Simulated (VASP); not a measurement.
# NaH (Fm-3m) in VASP: a series of runs

One crystal, NaH, is run at these levels: PBE+D3(BJ); tasks: single point, relaxation of cell and atoms.

Everything below comes from runs of VASP 6.6.1. Logs are shortened: lines on timing, memory, paths and dates and some standing lists are left out, and cuts for length are marked.

## 1. The crystal as given

Symmetry: Fm-3m, No. 225, cubic system. Conventional cell: a = 4.719 Å, b = 4.719 Å, c = 4.719 Å, α = 90.00°, β = 90.00°, γ = 90.00°. Na (site symmetry m-3m) has 6 H at 2.36 Å as nearest neighbours. H (site symmetry m-3m) has 6 Na at 2.36 Å as nearest neighbours.

## 2. Single point, PBE+D3(BJ)

Contents of INCAR:

```
SYSTEM = NaH
  PREC = Accurate
  ENCUT = 520
  EDIFF = 1E-6
  ISMEAR = 0
  SIGMA = 0.02
  LREAL = .False.
  LASPH = .True.
  NELM = 60
  ALGO = Normal
  ISIF = 2
  LWAVE = .False.
  LCHARG = .False.
  GGA = PE
  IVDW = 12
  NBANDS = 11
```

Contents of KPOINTS:

```
regular mesh
0
Gamma
  8 8 8
  0 0 0
```

Contents of POSCAR:

```
NaH
1.0
    0.0000000000      2.3595353673      2.3595353673
    2.3595353673      0.0000000000      2.3595353673
    2.3595353673      2.3595353673      0.0000000000
Na H
1 1
Direct
    0.0000000000      0.0000000000      0.0000000000
    0.5000000000      0.5000000000      0.5000000000
```

Potentials or basis: VASP PAW PBE potentials, release 64 (Na_pv, H).

Launch:

```sh
cat potpaw_PBE.64/Na_pv/POTCAR potpaw_PBE.64/H/POTCAR > POTCAR
mpirun -np 1 vasp_std > vasp.out
```

OUTCAR:

```text
SYSTEM = NaH
   PREC = Accurate
   ENCUT = 520
   EDIFF = 1E-6
   ISMEAR = 0
   LREAL = .False.
   LASPH = .True.
   NELM = 60
   ISIF = 2
   GGA = PE
   IVDW = 12
 IVDW          = 12

 ion  position               nearest neighbor table
   1  0.000  0.000  0.000-
   2  0.500  0.500  0.500-

  LATTYP: Found a face centered cubic cell.
 ALAT       =     4.7190707346

  Lattice vectors:

 A1 = (   0.0000000000,   2.3595353673,   2.3595353673)
 A2 = (   2.3595353673,   0.0000000000,   2.3595353673)
 A3 = (   2.3595353673,   2.3595353673,   0.0000000000)

Analysis of symmetry for initial positions (statically):
=====================================================================
 Subroutine PRICEL returns:
 Original cell was already a primitive cell.

 Routine SETGRP: Setting up the symmetry group for a
 face centered cubic supercell.

 Subroutine GETGRP returns: Found 48 space group operations
 (whereof 48 operations were pure point group operations)
 out of a pool of 48 trial point group operations.

The static configuration has the point symmetry O_h .

Analysis of symmetry for dynamics (positions and initial velocities):
=====================================================================
 Subroutine PRICEL returns:
 Original cell was already a primitive cell.

 Routine SETGRP: Setting up the symmetry group for a
 face centered cubic supercell.

 Subroutine GETGRP returns: Found 48 space group operations
 (whereof 48 operations were pure point group operations)
 out of a pool of 48 trial point group operations.

The dynamic configuration has the point symmetry O_h .

 Subroutine INISYM returns: Found 48 space group operations
 (whereof 48 operations are pure point group operations),
 and found     1 'primitive' translations

----------------------------------------------------------------------------------------

                                     Primitive cell

  volume of cell :      26.2730

  direct lattice vectors                    reciprocal lattice vectors
     0.000000000  2.359535367  2.359535367    -0.211906126  0.211906126  0.211906126
     2.359535367  0.000000000  2.359535367     0.211906126 -0.211906126  0.211906126
     2.359535367  2.359535367  0.000000000     0.211906126  0.211906126 -0.211906126

  length of vectors
     3.336886917  3.336886917  3.336886917     0.367032178  0.367032178  0.367032178

  position of ions in fractional coordinates (direct lattice)
     0.000000000  0.000000000  0.000000000
     0.500000000  0.500000000  0.500000000

  ion indices of the primitive-cell ions
   primitive index   ion index
                 1           1
                 2           2

----------------------------------------------------------------------------------------

 KPOINTS: regular mesh

Automatic generation of k-mesh.
 Grid dimensions read from file:
 generate k-points for:    8    8    8

 Generating k-lattice:

  Cartesian coordinates                     Fractional coordinates (reciprocal lattice)
    -0.026488266  0.026488266  0.026488266     0.125000000  0.000000000  0.000000000
     0.026488266 -0.026488266  0.026488266     0.000000000  0.125000000  0.000000000
     0.026488266  0.026488266 -0.026488266     0.000000000  0.000000000  0.125000000

  Length of vectors
     0.045879022  0.045879022  0.045879022

  Shift w.r.t. Gamma in fractional coordinates (k-lattice)
     0.000000000  0.000000000  0.000000000

 Subroutine IBZKPT returns following result:
 ===========================================

 Found     29 irreducible k-points:

 Following reciprocal coordinates:
            Coordinates               Weight
  0.000000  0.000000  0.000000      1.000000
  0.125000  0.000000  0.000000      8.000000
  0.250000  0.000000  0.000000      8.000000
  0.375000  0.000000  0.000000      8.000000
  0.500000  0.000000  0.000000      4.000000
  0.125000  0.125000  0.000000      6.000000
[... 16 lines left out ...]
  0.500000  0.250000  0.125000     48.000000
 -0.375000  0.250000  0.125000     24.000000
 [... further k-points ...]
   k-points           NKPTS =     29   k-points in BZ     NKDIM =     29   number of bands    NBANDS=     11
   number of dos      NEDOS =    301   number of ions     NIONS =      2
   total plane-waves  NPLWV =  21952
   dimension x,y,z NGX =    28 NGY =   28 NGZ =   28
   dimension x,y,z NGXF=    56 NGYF=   56 NGZF=   56
   ions per type =               1   1
   NGX,Y,Z   is equivalent  to a cutoff of  13.95, 13.95, 13.95 a.u.
   NGXF,Y,Z  is equivalent  to a cutoff of  27.90, 27.90, 27.90 a.u.
 SYSTEM =  NaH
   PREC   = accura    normal or accurate (medium, high low for compatibility)
   ISTART =      0    job   : 0-new  1-cont  2-samecut
   ICHARG =      2    charge: 1-file 2-atom 10-const
   ISPIN  =      1    spin polarized calculation?
   LNONCOLLINEAR =      F non collinear calculations
   LSORBIT =      F    spin-orbit coupling
   LASPH  =      T    aspherical Exc in radial PAW
   ENCUT  =  520.0 eV  38.22 Ry    6.18 a.u.   6.20  6.20  6.20*2*pi/ulx,y,z
   NELM   =     60;   NELMIN=  2; NELMDL= -5     # of ELM steps
   EDIFF  = 0.1E-05   stopping-criterion for ELM
   LREAL  =      F    real-space projection
   EDIFFG = 0.1E-04   stopping-criterion for IOM
   NSW    =      0    number of steps for IOM
   IBRION =     -1    ionic relax: 0-MD 1-quasi-New 2-CG
   NFREE  =      0    steps in history (QN), initial steepest desc. (CG)
   ISIF   =      2    stress and relaxation
   ISYM   =      2    0-nonsym 1-usesym 2-fastsym
   POTIM  = 0.5000    time-step for ionic-motion
   TEBEG  =    0.0;   TEEND  =   0.0 temperature during run
   PSTRESS=    0.0 pullay stress
   NELECT =       8.0000    total number of electrons
   NUPDOWN=      -1.0000    fix difference up-down
   EMIN   =  10.00;   EMAX   =-10.00  energy-range for DOS
   EFERMI =   0.00;   METHOD = LEGACY
   ISMEAR =     0;   SIGMA  =   0.02  broadening in eV -4-tet -1-fermi 0-gaus
   EFERMI_NEDOS =   21; number of points for ismear=-14 and -15
   IALGO  =     38    algorithm
   IMIX   =      4    mixing-type and parameters
     AMIX     =   0.40;   BMIX     =  1.00
     AMIX_MAG =   1.60;   BMIX_MAG =  1.00
  volume/ion in A,a.u.               =      13.14        88.65
  Fermi-wavevector in a.u.,A,eV,Ry     =   1.101374  2.081296 16.504217  1.213026
  Thomas-Fermi vector in A             =   2.237801
   LORBIT       =      0    0 simple, 1 ext, 2 COOP (PROOUT), +10 PAW based schemes
   GGA     = PE    functional components
   LHFCALC =     F    Hartree Fock is set to
   AEXX    =    0.0000 exact exchange contribution
   IVDW    =    12    specifies the selected vdW correction
   LEPSILON=     F    determine dielectric tensor
   LRPA    =     F    only Hartree local field effects (RPA)
 non-spin polarized calculation
 Gauss-broadening in eV      SIGMA  =   0.02
  energy-cutoff  :      520.00
  volume of cell :       26.27
 maximum number of plane-waves:       725
 NGX is ok and might be reduce to    28
   NGX = 13   NGY = 13   NGZ = 13

 number of electron       8.0000001 magnetization

 Free energy of the ion-electron system (eV)
  ---------------------------------------------------
  ext. energy  EPLUGINS =         0.00000000
  ---------------------------------------------------
  free energy    TOTEN  =        -5.07639204 eV

  energy without entropy =       -5.07639204  energy(sigma->0) =       -5.07639204

 E-fermi :  -0.7290     XC(G=0):  -8.0123

 val. band max:       -0.8774891092   @ k =  -0.2500   0.5000   0.2500
 cond. band min:       3.0034887384   @ k =   0.5000   0.0000   0.0000
 fundamental gap:      3.8809778476
 Fermi energy:        -0.7289821837

 k-point     1 :       0.0000    0.0000    0.0000
  band No.  band energies     occupation
      1     -22.8585      2.00000
      2     -22.8585      2.00000
      3     -22.8585      2.00000
      4      -4.6994      2.00000
      5      10.1841      0.00000
      6      15.2631      0.00000
      7      15.2631      0.00000
      8      15.2631      0.00000
      9      16.3016      0.00000
     10      16.3016      0.00000
     11      16.3016      0.00000

 k-point     2 :       0.1250    0.0000    0.0000
  band No.  band energies     occupation
      1     -22.8763      2.00000
      2     -22.8606      2.00000
      3     -22.8606      2.00000
      4      -4.4146      2.00000
      5       9.2048      0.00000
      6      12.6043      0.00000
      7      14.4676      0.00000
      8      14.4676      0.00000
      9      17.2379      0.00000
     10      17.2379      0.00000
     11      17.4489      0.00000

 k-point     3 :       0.2500    0.0000    0.0000
  band No.  band energies     occupation
      1     -22.9188      2.00000
      2     -22.8655      2.00000
      3     -22.8655      2.00000
      4      -3.6065      2.00000
      5       6.6849      0.00000
      6      11.1478      0.00000
      7      13.6381      0.00000
      8      13.6381      0.00000
      9      17.2630      0.00000
     10      17.2630      0.00000
     11      18.7656      0.00000

 k-point     4 :       0.3750    0.0000    0.0000
  band No.  band energies     occupation
      1     -22.9606      2.00000
      2     -22.8705      2.00000
      3     -22.8705      2.00000
      4      -2.4741      2.00000
      5       4.1878      0.00000
      6      10.5685      0.00000
      7      13.1268      0.00000
      8      13.1268      0.00000
      9      16.5558      0.00000
     10      16.5558      0.00000
     11      19.0903      0.00000
[... 239 lines left out ...]
 k-point    22 :       0.3750    0.2500    0.1250
  band No.  band energies     occupation
      1     -22.9284      2.00000
      2     -22.8861      2.00000
      3     -22.8723      2.00000
      4      -2.9583      2.00000
      5       6.3116      0.00000
      6       8.6637      0.00000
      7      11.8801      0.00000
      8      14.7887      0.00000
      9      15.2842      0.00000
     10      17.9574      0.00000
     11      20.6888      0.00000

 k-point    23 :       0.5000    0.2500    0.1250
  band No.  band energies     occupation
      1     -22.9501      2.00000
      2     -22.8983      2.00000
      3     -22.8786      2.00000
      4      -1.9612      2.00000
      5       4.7267      0.00000
      6       7.4834      0.00000
      7      10.9845      0.00000
      8      14.8022      0.00000
      9      16.0820      0.00000
     10      18.2138      0.00000
     11      20.4676      0.00000

 k-point    24 :      -0.3750    0.2500    0.1250
  band No.  band energies     occupation
      1     -22.9594      2.00000
      2     -22.9020      2.00000
      3     -22.8821      2.00000
      4      -1.3805      2.00000
      5       3.8228      0.00000
      6       7.2233      0.00000
      7      10.6177      0.00000
      8      14.7477      0.00000
      9      15.9478      0.00000
     10      19.3211      0.00000
     11      21.5194      0.00000

 [... further k-points ...]

------------------------ aborting loop because EDIFF is reached ----------------------------------------

 Edisp (eV)   -0.30829

 E8    (eV) :    -0.1336

  FORCE on cell =-STRESS in cart. coord.  units (eV):
  Direction    XX          YY          ZZ          XY          YZ          ZX
  --------------------------------------------------------------------------------------
  -------------------------------------------------------------------------------------
  Total      -0.00787    -0.00787    -0.00787     0.00000    -0.00000     0.00000
  in kB      -0.47963    -0.47963    -0.47963     0.00000    -0.00000     0.00000
  external pressure =       -0.48 kB  Pullay stress =        0.00 kB

 VOLUME and BASIS-vectors are now :
 -----------------------------------------------------------------------------
  energy-cutoff  :      520.00
  volume of cell :       26.27
      direct lattice vectors                 reciprocal lattice vectors
     0.000000000  2.359535367  2.359535367    -0.211906126  0.211906126  0.211906126
     2.359535367  0.000000000  2.359535367     0.211906126 -0.211906126  0.211906126
     2.359535367  2.359535367  0.000000000     0.211906126  0.211906126 -0.211906126

 POSITION                                       TOTAL-FORCE (eV/Angst)
 -----------------------------------------------------------------------------------
      0.00000      0.00000      0.00000         0.000000      0.000000      0.000000
      2.35954      2.35954      2.35954        -0.000000     -0.000000     -0.000000
 -----------------------------------------------------------------------------------
    total drift:                               -0.000000     -0.000000      0.000000

  FREE ENERGIE OF THE ION-ELECTRON SYSTEM (eV)
  ---------------------------------------------------
  free  energy   TOTEN  =        -5.3846774044 eV

  energy  without entropy=       -5.3846774044  energy(sigma->0) =       -5.38467740
```

It took 6.5 s on 1 thread of Intel Xeon Platinum 8488C (Sapphire Rapids), shared host; peak memory 0.16 GiB.

What came out:

| Quantity | Value |
| --- | --- |
| Free energy | -5.3847 eV |
| Pressure | 0.0 GPa |
| Band gap on the k mesh | 3.88 eV, indirect (least direct gap 4.77 eV) |
| Dispersion energy per atom | -0.154 eV |

Levels at points of the mesh, in eV from the valence-band top:
```tsv
k point	band 2	band 3	band 4	band 5	band 6	band 7
(0.00, 0.00, 0.00)	-21.98	-21.98	-3.82	11.06	16.14	16.14
(0.50, 0.00, 0.00)	-22.00	-22.00	-0.89	3.88	11.28	13.83
(0.50, 0.50, 0.00)	-22.02	-22.02	-0.19	4.78	10.30	11.12
```

## 3. Relaxation of cell and atoms, PBE+D3(BJ)

This run uses another cell than the first one, of 14.53 Å³/atom, 1.106 times its volume.

Contents of INCAR:

```
  ALGO = Normal
  EDIFF = 1E-7
  EDIFFG = -0.005
  ENCUT = 600
  GGA = PE
  IBRION = 2
  ISIF = 3
  ISMEAR = 0
  IVDW = 12
  LASPH = T
  LCHARG = F
  LREAL = F
  LWAVE = F
  NELM = 100
  NSW = 100
  PREC = Accurate
  SIGMA = 0.02
```

Contents of KPOINTS:

```
k-points
0
Gamma
  8 8 8
```

Contents of POSCAR:

```
NaH
1.0
    0.0000000000      2.4400000000      2.4400000000
    2.4400000000      0.0000000000      2.4400000000
    2.4400000000      2.4400000000      0.0000000000
Na H
1 1
Direct
    0.0000000000      0.0000000000      0.0000000000
    0.5000000000      0.5000000000      0.5000000000
```

Potentials or basis: VASP PAW PBE potentials, release 64 (Na_pv, H).

Launch:

```sh
cat potpaw_PBE.64/Na_pv/POTCAR potpaw_PBE.64/H/POTCAR > POTCAR
mpirun -np 1 vasp_std > vasp.out
```

Run time: 15 s. Hardware: 1 thread of Intel Xeon Platinum 8488C (Sapphire Rapids), shared host; peak memory 0.16 GiB.

It converged, with:

| Item | Value |
| --- | --- |
| Free energy | -5.3855 eV |
| Relaxed volume | 13.12 Å³/atom |
| Relaxed cell | a = 3.336 Å, b = 3.336 Å, c = 3.336 Å, α = 60.00°, β = 60.00°, γ = 60.00° |
| Space group after relaxing (to 0.05 Å) | Fm-3m (No. 225) |
| Energy gained by relaxing | 10.2 meV/atom |
| Ionic steps | 4 |
| Pressure after relaxing | 0.0 GPa |
| Band gap on the k mesh | 3.88 eV, indirect (least direct gap 4.77 eV) |
| Dispersion energy per atom | -0.154 eV |

The path:
```tsv
step	energy change (eV)	largest force (eV/Å)	pressure (GPa)	volume (Å³)
1	0.0000	0.0000	-2.17	29.05
2	-0.0098	0.0000	-1.63	28.23
3	-0.0198	0.0000	-0.42	26.72
4	-0.0205	0.0000	0.02	26.24
```

Final structure:
```cif
data_structure
_symmetry_space_group_name_H-M 'P 1'
_symmetry_Int_Tables_number 1
_cell_length_a 3.3356
_cell_length_b 3.3356
_cell_length_c 3.3356
_cell_angle_alpha 60.000
_cell_angle_beta 60.000
_cell_angle_gamma 60.000
_cell_volume 26.24
loop_
_atom_site_label
_atom_site_type_symbol
_atom_site_fract_x
_atom_site_fract_y
_atom_site_fract_z
_atom_site_occupancy
Na1 Na 0.00000 0.00000 0.00000 1
H1 H 0.50000 0.50000 0.50000 1
```

Levels at points of the mesh, in eV from the valence-band top:
| k point | band 1 | band 2 | band 3 | band 4 | band 5 | band 6 | band 7 | band 8 |
| --- | --- | --- | --- | --- | --- | --- | --- | --- |
| (0.00, 0.00, 0.00) | -21.98 | -21.98 | -21.98 | -3.82 | 11.07 | 16.15 | 16.15 | 16.15 |
| (0.50, 0.00, 0.00) | -22.10 | -21.99 | -21.99 | -0.89 | 3.88 | 11.29 | 13.84 | 13.84 |
| (0.50, 0.50, 0.00) | -22.09 | -22.02 | -22.02 | -0.19 | 4.79 | 10.30 | 11.13 | 11.13 |

A k mesh can miss the band edges. As with any semilocal functional, this PBE gap is likely too small.
